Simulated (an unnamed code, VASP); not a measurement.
# ZrS2 in two plane-wave programs, part 2 of 2

One calculation is typed for both programs; each brings its own data sets. How far apart do they land? The structure shown is the start of the unnamed-code relaxation below; VASP solves that cell, so the two are compared at the walk's first step.

VASP 6.6.1 and the unnamed code.

So far. Step 6 (VASP: single point, LDA, start cell, pair 2): The run ends at a pressure of -2.97 GPa, with forces up to 0.33 eV/Å.

**7. Side by side**

Forces (eV/Å; atoms numbered as in POSCAR):

| atom | unnamed code x, y, z | VASP x, y, z |
| --- | --- | --- |
| Zr1 | 0.000, 0.000, 0.000 | 0.000, 0.000, 0.000 |
| S2 | 0.000, 0.000, 0.342 | 0.000, 0.000, 0.325 |
| S3 | 0.000, 0.000, -0.342 | 0.000, 0.000, -0.325 |

The forces differ by 8.2 meV/Å r.m.s., which is 5.3 % of the r.m.s. force of 0.153 eV/Å (both taken over all components).

**8. The unnamed code: relaxation, LDA**

The two programs are compared at the cell with which this relaxation starts, whose forces are those of its first step. The cell compared in this pair holds 61.40 Å³, against 65.19 Å³ for the pair before.

The structure compared here is the start of the unnamed-code relaxation; VASP solves that cell, so the two are compared at the walk's first step.

The input, input.yaml:

```yaml
crystal:
  lattice:
    - [3.5591788503, 0.0, 0.0]
    - [-1.7795894252, 3.082339301, 0.0]
    - [0.0, 0.0, 5.5963524487]
  atoms:
    - { symbol: Zr, position: [0.0, 0.0, 0.0] }
    - { symbol: S, position: [0.6666666667, 0.3333333333, 0.7431865134] }
    - { symbol: S, position: [0.3333333333, 0.6666666667, 0.2568134866] }
kpoints:
  mp_grid: { grid: [12, 12, 6] }
hamiltonian:
  xc: lda
  pseudopotentials: { kind: paw, paw: { folder: soft_1 }, xc_functional: pbe }
scf:
  occupations: { method: fixed }
  lower_state_search: "off"
output:
  forces: true
  stress: true
  eigenvalues: true
relax:
  adjacent_minimum: "off"
  f_tol: 0.001
  max_steps: 60
  cell: { stress_tol: 0.01, fix: [volume] }
```

Run with:

```bash
$ dft run input.yaml --threads 18 --pin off --max-ram 92160MiB --backend cuda --events-out ev --progress --plain --runs-dir out --max-vram 78GiB
```

Numbers of over 12 decimals in the logs are rounded to 6 here.

The log of the run:

```text
[...]
Crystal: 3 atoms, lattice volume = 61.395 Å³
Basis set: ecut = 420 eV, 1177 PW (Γ)
Bands: 16, of which v1, the nominal top of the filled ones, is band 12 counted from 1 (11 counted from 0)
Symmetry: 12 space group operations
[...]
k-points: 100 of 864
[...]
--- Relaxed structure (5 steps of the walk, 5 accepted, 1 SCFs on fresh bases) ---
[...]
cell:  # Å, volume = 61.3953 Å³
    - [3.574854, 2.8994657624918857e-11, -1.5005515593329351e-18]
    - [-1.787427, 3.095915, 1.500551559332939e-18]
    - [-2.3594249535302098e-18, 1.3622146320278778e-18, 5.547381]
  atoms:
    - { symbol: Zr, position: [0, 0, 0] }
    - { symbol: S, position: [0.666667, 0.333333, 0.737259] }
    - { symbol: S, position: [0.333333, 0.666667, 0.262741] }
[key lines of the parts left out:]
SCF converged after 7 iterations
Free energy (F): -5821.287835 eV
Fermi energy:    8.617485 eV
P = ⅓ Tr σ = 1.2248 GPa (12.248 kbar)
```

Run time: 11 s. Hardware: 1 × NVIDIA GB200 (shared by up to 2 runs) with 18 threads of Arm Neoverse V2, shared host; peak memory 1.1 GiB.

**9. VASP: single point, LDA, start cell, pair 3**

The same cell, functional (in two slightly different forms) and mesh now go to VASP, with its own data sets.

The input, INCAR:

```
SYSTEM = ZrS2
PREC = Accurate
ENCUT = 400
EDIFF = 1E-06
NELM = 120
ISMEAR = 0
SIGMA = 0.01
LREAL = .FALSE.
ALGO = Normal
GGA = CA
NBANDS = 18
LASPH = .TRUE.
LORBIT = 11
LWAVE = .FALSE.
LCHARG = .FALSE.
ISIF = 2
GGA_COMPAT = .FALSE.
EFERMI = MIDGAP
KPAR = 2
```

The input, POSCAR:

```
ZrS2
1.0
    3.5591790000      0.0000000000      0.0000000000
   -1.7795890000      3.0823390000      0.0000000000
    0.0000000000      0.0000000000      5.5963520000
Zr S
1 2
Direct
    0.0000000000      0.0000000000      0.0000000000
    0.6666664253      0.3333332252      0.7431866330
    0.3333332938      0.6666667748      0.2568135457
```

The input, KPOINTS:

```
Automatic mesh
0
Gamma
12 12 6
0 0 0
```

The projector-augmented-wave data sets are Zr_sv and S (LDA family, release 64).

Run with:

```bash
$ mpirun -np 2 vasp_std
```

The log of the run:

```text
[... set-up lines as in an earlier step ...]
 entering main loop
       N       E                     dE             d eps       ncg     rms          rms(c)
DAV:   1     0.141652079637E+03    0.14165E+03   -0.10625E+04  3600   0.102E+03
DAV:   2    -0.175000802664E+02   -0.15915E+03   -0.15619E+03  4674   0.268E+02
DAV:   3    -0.250472768532E+02   -0.75472E+01   -0.75159E+01  5826   0.537E+01
DAV:   4    -0.252163631224E+02   -0.16909E+00   -0.16895E+00  5064   0.704E+00
[...]
DAV:  11    -0.233757245750E+02    0.36223E-04   -0.85905E-05  4594   0.748E-02    0.520E-02
DAV:  12    -0.233757250842E+02   -0.50919E-06   -0.18354E-05  4380   0.298E-02    0.165E-02
DAV:  13    -0.233757245223E+02    0.56185E-06   -0.28593E-06  3256   0.973E-03
   1 F= -.23375725E+02 E0= -.23375725E+02  d E =0.000000E+00
```

OUTCAR, selected parts (step 9):

```text
  Total        1.3819454      1.3819450      1.2416486      0.0000002      0.0000000      0.0000000
  in kB       36.0633615     36.0633515     32.4021643      0.0000058      0.0000000      0.0000000
  external PRESSURE =      34.8429591 kB  Pullay stress =       0.0000000 kB

 POSITION                                       TOTAL-FORCE (eV/Angst)
 -----------------------------------------------------------------------------------
      0.00000      0.00000      0.00000         0.000000     -0.000000     -0.000000
      1.77959      1.02745      4.15913         0.000000      0.000000     -0.401066
      0.00000      2.05489      1.43722        -0.000000     -0.000000      0.401066
 -----------------------------------------------------------------------------------
    total drift:                                0.000506     -0.000000     -0.000502

  FREE ENERGIE OF THE ION-ELECTRON SYSTEM (eV)
  ---------------------------------------------------
  free  energy   TOTEN  =       -23.3757245223 eV

  energy  without entropy=      -23.3757245223  energy(sigma->0) =      -23.37572452

[... 1 part as in an earlier step ...]

[... 2 further parts left out ...]
[key lines of the parts left out:]
E-fermi :   6.0736
```

The run ends at a pressure of 3.48 GPa, with forces up to 0.40 eV/Å.

**10. Side by side**

Forces (eV/Å; atoms numbered as in POSCAR):

| atom | unnamed code x, y, z | VASP x, y, z |
| --- | --- | --- |
| Zr1 | 0.000, 0.000, 0.000 | 0.000, 0.000, 0.000 |
| S2 | 0.000, 0.000, -0.382 | 0.000, 0.000, -0.401 |
| S3 | 0.000, 0.000, 0.382 | 0.000, 0.000, 0.401 |

The forces differ by 8.9 meV/Å r.m.s., which is 4.7 % of the r.m.s. force of 0.189 eV/Å (both taken over all components).

**11. What came out**

```json
{
 "r.m.s. force difference (single point, LDA, start cell, pair 1)": "8.4 meV/Å",
 "r.m.s. force difference (single point, LDA, start cell, pair 2)": "8.2 meV/Å",
 "r.m.s. force difference (single point, LDA, start cell, pair 3)": "8.9 meV/Å"
}
```

What this shows: The r.m.s. force difference is 8.9 meV/Å (single point, LDA, start cell, pair 3), within the 12 meV/Å picked in this series as the mark of a large difference. 7 further pairs of this series are not shown here. How closely two codes agree says nothing of how well the functional describes the real material.

[Lines on the potential files, build, host, timing and source positions are cut from VASP's logs without a mark.]

[Logs are printed without paths, hosts, clocks, repeated set-up lines and the standing remarks that a program may print on its own settings, such as how far it seeks lower states.]

[Hosts, paths, dates, database ids (printed as entryN), source tags and the programs' standing remarks are cut or masked in the printed files.]

[VASP runs that did not converge can be left out without a line of their own.]
